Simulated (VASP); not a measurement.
Set up this calculation in VASP 6.6.1, as the native input.

| Item | Value |
| --- | --- |
| Task | single point |
| Functional | PBE |
| Potentials or basis | VASP PAW PBE potentials, release 64 (Ba_sv, Cu, S, O) |
| Cutoff | 520 eV |
| k mesh | 6 × 6 × 3 |
| Occupations | methfessel-paxton, width 0.05 eV |
| Spin | no spin polarisation |
| Dipole correction | no |
| Further INCAR settings | ALGO = Fast; EDIFF = 1e-07; NBANDS = 34 |

The structure of Ba2CuSO2 lies in POSCAR:

```
Ba2CuSO2
1.0
    3.9951740000      0.0000000000      0.0000000000
    0.0000000000      3.9951740000      0.0000000000
    0.0000000000      0.0000000000      7.4000870000
Ba Cu S O
2 1 1 2
Direct
    0.5000000000      0.5000000000      0.7574590000
    0.5000000000      0.5000000000      0.2425410000
    0.0000000000      0.0000000000      0.5000000000
    0.0000000000      0.0000000000      0.0000000000
    0.0000000000      0.5000000000      0.5000000000
    0.5000000000      0.0000000000      0.5000000000
```

The cell comes from a database or a generator and needn't be the stable form of this composition.

These files were run (other wordings do the same):

INCAR

```
  ALGO = Fast
  EDIFF = 1E-7
  ENCUT = 520
  GGA = PE
  ISIF = 2
  ISMEAR = 1
  LASPH = T
  LCHARG = T
  LELF = T
  LREAL = F
  LVHAR = T
  LWAVE = F
  NBANDS = 34
  NELM = 100
  PREC = Accurate
  SIGMA = 0.05
```

KPOINTS

```
k-points
0
Gamma
  6 6 3
```

Potentials or basis: VASP PAW PBE potentials, release 64 (Ba_sv, Cu, S, O).

The run is started by

```bash
$ cat potpaw_PBE.64/Ba_sv/POTCAR potpaw_PBE.64/Cu/POTCAR potpaw_PBE.64/S/POTCAR potpaw_PBE.64/O/POTCAR > POTCAR
$ mpirun -np 1 vasp_std > vasp.out
```

Results of the run:

```yaml
Pressure: 0.9 GPa
Largest_force: 0.131 eV/Å
Band_gap_on_the_k_mesh: none (metal or under the smearing width)
```

Caveat: an odd number of electrons without spin polarisation forces a metal; a magnetic or distorted state may lie lower; the run has no spin polarisation; semilocal functionals often make such compounds metallic where correlation or magnetic order opens a gap, which also shifts bond lengths.

It took 2.4 min on 1 thread of AMD EPYC 9R45 96-Core Processor (Zen 5), on a shared host, peak memory 0.24 GiB.
